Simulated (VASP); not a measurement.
# Si (P6_3/mmc) in VASP: notebook

The runs below take Si through relaxation of shape and atoms at fixed volume, with PBE+D3(BJ).

Program: VASP 6.6.1. These are calculated values, not measurements. Logs are shortened: lines on timing, memory, paths and dates and some standing lists are left out, and cuts for length are marked.

## Step 1: The cell of the first run

It takes space group P6_3/mmc (No. 194, hexagonal). The conventional cell has a = 2.663 Å, b = 2.663 Å, c = 4.554 Å, α = 90.00°, β = 90.00°, γ = 120.00°. Within 3.5 Å of Si (site symmetry -6m2) lie 12 Si at 2.66 to 2.75 Å.

## Step 2: Relaxation of shape and atoms at fixed volume, PBE+D3(BJ) (volume scaled by 1.03)

Contents of INCAR:

```
SYSTEM = Si
ALGO = Normal
EDIFF = 1E-6
EDIFFG = -0.01
ENCUT = 600
GGA = PE
IBRION = 2
ISIF = 4
ISMEAR = 0
IVDW = 12
LASPH = .True.
LCHARG = .False.
LREAL = .False.
LWAVE = .False.
NELM = 60
NSW = 50
PREC = Accurate
SIGMA = 0.1
```

Contents of KPOINTS:

```
k-points
0
Gamma
  18 18 10
  0 0 0
```

Contents of POSCAR:

```
Si
1.0
    2.6631079515      0.0000000000      0.0000000000
   -1.3315539758      2.3063191390      0.0000000000
    0.0000000000      0.0000000000      4.5536377961
Si
2
Direct
    0.3333333333      0.6666666667      0.2500000000
    0.6666666667      0.3333333333      0.7500000000
```

Potentials or basis: VASP PAW PBE potentials, release 64 (Si).

Run with:

```
> cat potpaw_PBE.64/Si/POTCAR > POTCAR
> mpirun -np 1 vasp_std > vasp.out
```

OUTCAR:

```text
SYSTEM = Si
   EDIFF = 1E-6
   EDIFFG = -0.01
   ENCUT = 600
   GGA = PE
   IBRION = 2
   ISIF = 4
   ISMEAR = 0
   IVDW = 12
   LASPH = .True.
   LREAL = .False.
   NELM = 60
   NSW = 50
   PREC = Accurate
 IVDW          = 12

 ion  position               nearest neighbor table
   1  0.333  0.667  0.250-   2 2.75   2 2.75   2 2.75   2 2.75   2 2.75   2 2.75
   2  0.667  0.333  0.750-   1 2.75   1 2.75   1 2.75   1 2.75   1 2.75   1 2.75

  LATTYP: Found a hexagonal cell.
 ALAT       =     2.6631079515
 C/A-ratio  =     1.7098960609

  Lattice vectors:

 A1 = (   2.6631079515,   0.0000000000,   0.0000000000)
 A2 = (  -1.3315539758,   2.3063191390,   0.0000000000)
 A3 = (   0.0000000000,   0.0000000000,   4.5536377961)

Analysis of symmetry for initial positions (statically):
=====================================================================
 Subroutine PRICEL returns:
 Original cell was already a primitive cell.

 Routine SETGRP: Setting up the symmetry group for a
 hexagonal supercell.

 Subroutine GETGRP returns: Found 24 space group operations
 (whereof 12 operations were pure point group operations)
 out of a pool of 24 trial point group operations.

The static configuration has the point symmetry D_3d.
 The point group associated with its full space group is D_6h.

Analysis of symmetry for dynamics (positions and initial velocities):
=====================================================================
 Subroutine PRICEL returns:
 Original cell was already a primitive cell.

 Routine SETGRP: Setting up the symmetry group for a
 hexagonal supercell.

 Subroutine GETGRP returns: Found 24 space group operations
 (whereof 12 operations were pure point group operations)
 out of a pool of 24 trial point group operations.

The dynamic configuration has the point symmetry D_3d.
 The point group associated with its full space group is D_6h.

 Subroutine INISYM returns: Found 24 space group operations
 (whereof 12 operations are pure point group operations),
 and found     1 'primitive' translations

----------------------------------------------------------------------------------------

                                     Primitive cell

  volume of cell :      27.9683

  direct lattice vectors                    reciprocal lattice vectors
     2.663107951  0.000000000  0.000000000     0.375501113  0.216795669  0.000000000
    -1.331553976  2.306319139  0.000000000     0.000000000  0.433591337  0.000000000
     0.000000000  0.000000000  4.553637796     0.000000000  0.000000000  0.219604642

  length of vectors
     2.663107951  2.663107952  4.553637796     0.433591337  0.433591337  0.219604642

  position of ions in fractional coordinates (direct lattice)
     0.333333333  0.666666667  0.250000000
     0.666666667  0.333333333  0.750000000

  ion indices of the primitive-cell ions
   primitive index   ion index
                 1           1
                 2           2

----------------------------------------------------------------------------------------

 KPOINTS: k-points

Automatic generation of k-mesh.
 Grid dimensions read from file:
 generate k-points for:   18   18   10

 Generating k-lattice:

  Cartesian coordinates                     Fractional coordinates (reciprocal lattice)
     0.020861173  0.012044204  0.000000000     0.055555556  0.000000000  0.000000000
     0.000000000  0.024088408  0.000000000     0.000000000  0.055555556  0.000000000
     0.000000000  0.000000000  0.021960464     0.000000000  0.000000000  0.100000000

  Length of vectors
     0.024088408  0.024088408  0.021960464

  Shift w.r.t. Gamma in fractional coordinates (k-lattice)
     0.000000000  0.000000000  0.000000000

 Subroutine IBZKPT returns following result:
 ===========================================

 Found    222 irreducible k-points:

 Following reciprocal coordinates:
            Coordinates               Weight
  0.000000  0.000000  0.000000      1.000000
  0.055556 -0.000000  0.000000      6.000000
  0.111111 -0.000000  0.000000      6.000000
  0.166667  0.000000  0.000000      6.000000
  0.222222 -0.000000  0.000000      6.000000
  0.277778  0.000000  0.000000      6.000000
[... 16 lines left out ...]
  0.333333  0.111111  0.000000     12.000000
  0.388889  0.111111  0.000000     12.000000
 [... further k-points ...]
   k-points           NKPTS =    222   k-points in BZ     NKDIM =    222   number of bands    NBANDS=      8
   number of dos      NEDOS =    301   number of ions     NIONS =      2
   total plane-waves  NPLWV =  20736
   dimension x,y,z NGX =    24 NGY =   24 NGZ =   36
   dimension x,y,z NGXF=    48 NGYF=   48 NGZF=   72
   ions per type =               2
   NGX,Y,Z   is equivalent  to a cutoff of  14.98, 14.98, 13.14 a.u.
   NGXF,Y,Z  is equivalent  to a cutoff of  29.96, 29.96, 26.29 a.u.
 SYSTEM =  Si
   PREC   = accura    normal or accurate (medium, high low for compatibility)
   ISTART =      0    job   : 0-new  1-cont  2-samecut
   ICHARG =      2    charge: 1-file 2-atom 10-const
   ISPIN  =      1    spin polarized calculation?
   LNONCOLLINEAR =      F non collinear calculations
   LSORBIT =      F    spin-orbit coupling
   LASPH  =      T    aspherical Exc in radial PAW
   ENCUT  =  600.0 eV  44.10 Ry    6.64 a.u.   5.32  5.32  9.09*2*pi/ulx,y,z
   NELM   =     60;   NELMIN=  2; NELMDL= -5     # of ELM steps
   EDIFF  = 0.1E-05   stopping-criterion for ELM
   LREAL  =      F    real-space projection
   EDIFFG = -.1E-01   stopping-criterion for IOM
   NSW    =     50    number of steps for IOM
   IBRION =      2    ionic relax: 0-MD 1-quasi-New 2-CG
   NFREE  =      1    steps in history (QN), initial steepest desc. (CG)
   ISIF   =      4    stress and relaxation
   ISYM   =      2    0-nonsym 1-usesym 2-fastsym
   POTIM  = 0.5000    time-step for ionic-motion
   TEBEG  =    0.0;   TEEND  =   0.0 temperature during run
   PSTRESS=    0.0 pullay stress
   NELECT =       8.0000    total number of electrons
   NUPDOWN=      -1.0000    fix difference up-down
   EMIN   =  10.00;   EMAX   =-10.00  energy-range for DOS
   EFERMI =   0.00;   METHOD = LEGACY
   ISMEAR =     0;   SIGMA  =   0.10  broadening in eV -4-tet -1-fermi 0-gaus
   EFERMI_NEDOS =   21; number of points for ismear=-14 and -15
   IALGO  =     38    algorithm
   IMIX   =      4    mixing-type and parameters
     AMIX     =   0.40;   BMIX     =  1.00
     AMIX_MAG =   1.60;   BMIX_MAG =  1.00
  volume/ion in A,a.u.               =      13.98        94.37
  Fermi-wavevector in a.u.,A,eV,Ry     =   1.078655  2.038363 15.830336  1.163497
  Thomas-Fermi vector in A             =   2.214600
   LORBIT       =      0    0 simple, 1 ext, 2 COOP (PROOUT), +10 PAW based schemes
   GGA     = PE    functional components
   LHFCALC =     F    Hartree Fock is set to
   AEXX    =    0.0000 exact exchange contribution
   IVDW    =    12    specifies the selected vdW correction
   LEPSILON=     F    determine dielectric tensor
   LRPA    =     F    only Hartree local field effects (RPA)
 conjugate gradient relaxation of ions
 non-spin polarized calculation
 Gauss-broadening in eV      SIGMA  =   0.10
  energy-cutoff  :      600.00
  volume of cell :       27.97
 maximum number of plane-waves:       954
 NGX is ok and might be reduce to    24
   NGX = 11   NGY = 11   NGZ = 19

 number of electron       8.0000001 magnetization

 Free energy of the ion-electron system (eV)
  ---------------------------------------------------
  ext. energy  EPLUGINS =         0.00000000
  ---------------------------------------------------
  free energy    TOTEN  =        -9.83342214 eV

  energy without entropy =       -9.82993571  energy(sigma->0) =       -9.83167893

 E-fermi :  10.6167     XC(G=0): -11.3321

 val. band max:       10.6155544619   @ k =   0.2778   0.0000   0.4000
 cond. band min:      10.6495679303   @ k =   0.2222   0.1667   0.0000
 fundamental gap:      0.0340134684
 Fermi energy:        10.6167419999

 k-point     1 :       0.0000    0.0000    0.0000
  band No.  band energies     occupation
      1      -4.1520      2.00000
      2       2.2590      2.00000
      3       3.2581      2.00000
      4      19.8246      0.00000
      5      19.8246      0.00000
      6      21.0624      0.00000
      7      21.0624      0.00000
      8      21.1005      0.00000

 k-point     2 :       0.0556   -0.0000    0.0000
  band No.  band energies     occupation
      1      -4.0676      2.00000
      2       2.3423      2.00000
      3       3.3378      2.00000
      4      18.4505      0.00000
      5      19.0799      0.00000
      6      20.6132      0.00000
      7      21.0913      0.00000
      8      21.8649      0.00000

 k-point     3 :       0.1111   -0.0000    0.0000
  band No.  band energies     occupation
      1      -3.8146      2.00000
      2       2.5916      2.00000
      3       3.5771      2.00000
      4      16.2451      0.00000
      5      18.0543      0.00000
      6      19.9260      0.00000
      7      20.9553      0.00000
      8      21.5477      0.00000

 k-point     4 :       0.1667    0.0000    0.0000
  band No.  band energies     occupation
      1      -3.3938      2.00000
      2       3.0058      2.00000
      3       3.9754      2.00000
      4      13.9760      0.00000
      5      17.1253      0.00000
      6      19.1001      0.00000
      7      19.6002      0.00000
      8      20.1885      0.00000

 k-point     5 :       0.2222   -0.0000    0.0000
  band No.  band energies     occupation
      1      -2.8061      2.00000
      2       3.5827      2.00000
      3       4.5320      2.00000
      4      11.7700      0.00000
      5      16.3293      0.00000
      6      17.4545      0.00000
      7      18.5100      0.00000
      8      18.5474      0.00000

 k-point     6 :       0.2778    0.0000    0.0000
  band No.  band energies     occupation
      1      -2.0533      2.00000
      2       4.3186      2.00000
      3       5.2451      2.00000
      4       9.6713      2.00000
      5      15.5275      0.00000
      6      15.6746      0.00000
      7      16.6482      0.00000
      8      17.8581      0.00000

 k-point     7 :       0.3333    0.0000    0.0000
  band No.  band energies     occupation
      1      -1.1376      2.00000
      2       5.2045      2.00000
      3       6.1108      2.00000
      4       7.7059      2.00000
      5      13.6814      0.00000
      6      14.7806      0.00000
      7      15.1641      0.00000
      8      17.3416      0.00000
[... 133 lines left out ...]
 k-point    20 :       0.1667    0.1111    0.0000
  band No.  band energies     occupation
      1      -2.5548      2.00000
      2       3.8289      2.00000
      3       4.7702      2.00000
      4      11.9753      0.00000
      5      13.4069      0.00000
      6      17.6514      0.00000
      7      18.4448      0.00000
      8      18.8476      0.00000

 k-point    21 :       0.2222    0.1111    0.0000
  band No.  band energies     occupation
      1      -1.8030      2.00000
      2       4.5628      2.00000
      3       5.4825      2.00000
      4       9.8975      2.00000
      5      12.7008      0.00000
      6      15.7470      0.00000
      7      16.7219      0.00000
      8      18.2413      0.00000

 k-point    22 :       0.2778    0.1111    0.0000
  band No.  band energies     occupation
      1      -0.8884      2.00000
      2       5.4456      2.00000
      3       6.3471      2.00000
      4       7.9405      2.00000
      5      12.1497      0.00000
      6      13.9244      0.00000
      7      14.9328      0.00000
      8      17.7614      0.00000

 k-point    23 :       0.3333    0.1111    0.0000
  band No.  band energies     occupation
      1       0.1854      2.00000
      2       5.9895      2.00000
      3       6.6094      2.00000
      4       7.3535      2.00000
      5      11.7036      0.00000
      6      12.2577      0.00000
      7      13.2211      0.00000
      8      17.4151      0.00000

 k-point    24 :       0.3889    0.1111    0.0000
  band No.  band energies     occupation
      1       1.4097      2.00000
      2       4.3892      2.00000
      3       7.7152      2.00000
      4       8.4578      2.00000
      5      10.5369      1.74088
      6      11.5933      0.00000
      7      11.6812      0.00000
      8      17.2060      0.00000

 [... further k-points ...]

------------------------ aborting loop because EDIFF is reached ----------------------------------------

 Edisp (eV)   -0.88781

 E8    (eV) :    -0.3629

  FORCE on cell =-STRESS in cart. coord.  units (eV):
  Direction    XX          YY          ZZ          XY          YZ          ZX
  --------------------------------------------------------------------------------------
  -------------------------------------------------------------------------------------
  Total      -0.49820    -0.49820    -0.46941     0.00000    -0.00000     0.00000
  in kB     -28.53980   -28.53980   -26.89042     0.00000    -0.00000     0.00000
  external pressure =      -27.99 kB  Pullay stress =        0.00 kB

 VOLUME and BASIS-vectors are now :
 -----------------------------------------------------------------------------
  energy-cutoff  :      600.00
  volume of cell :       27.97
      direct lattice vectors                 reciprocal lattice vectors
     2.663107951  0.000000000  0.000000000     0.375501113  0.216795669  0.000000000
    -1.331553976  2.306319139  0.000000000     0.000000000  0.433591337  0.000000000
     0.000000000  0.000000000  4.553637796     0.000000000  0.000000000  0.219604642

 POSITION                                       TOTAL-FORCE (eV/Angst)
 -----------------------------------------------------------------------------------
     -0.00000      1.53755      1.13841        -0.000000     -0.000000      0.000000
      1.33155      0.76877      3.41523         0.000000      0.000000      0.000000
 -----------------------------------------------------------------------------------
    total drift:                               -0.000000      0.000000     -0.000000

  FREE ENERGIE OF THE ION-ELECTRON SYSTEM (eV)
  ---------------------------------------------------
  free  energy   TOTEN  =       -10.7212315373 eV

  energy  without entropy=      -10.7177451007  energy(sigma->0) =      -10.71948832

 reached required accuracy - stopping structural energy minimisation
```

It took 23 s on 1 thread of AMD EPYC 9R45 (Zen 5), shared host; peak memory 0.16 GiB.

What came out:

| Item | Value |
| --- | --- |
| Free energy | -10.7212 eV |
| Pressure after relaxing | -2.8 GPa |
| Band gap on the k mesh | zero (band 4 reaches 19.82 eV, above the bottom of band 5 at 6.92 eV) |
| Dispersion energy per atom | -0.444 eV |

Final structure:
```yaml
crystal:
  lattice:
    - [2.66311, 0.00000, 0.00000]
    - [-1.33155, 2.30632, 0.00000]
    - [0.00000, 0.00000, 4.55364]
  atoms:
    - { symbol: Si, position: [0.33333, 0.66667, 0.25000] }
    - { symbol: Si, position: [0.66667, 0.33333, 0.75000] }
```

Levels at points of the mesh, in eV from the Fermi level:
```csv
k point,band 1,band 2,band 3,band 4,band 5,band 6,band 7,band 8
"(0.00, 0.00, 0.00)",-14.77,-8.36,-7.36,9.21,9.21,10.45,10.45,10.48
"(0.50, 0.00, 0.00)",-8.31,-7.76,-2.01,-1.62,-1.55,-0.07,3.89,6.04
"(0.00, 0.00, 0.50)",-13.03,-13.03,0.44,0.44,10.54,10.54,10.54,10.54
"(0.50, 0.00, 0.50)",-6.63,-6.63,-6.06,-6.06,5.39,5.39,5.72,5.72
```

Caveat: the relaxation stopped at its first step, so nothing moved; pairwise dispersion overbinds metals, which lowers pressure and volume.

(Part 1 of 2 ends here.)
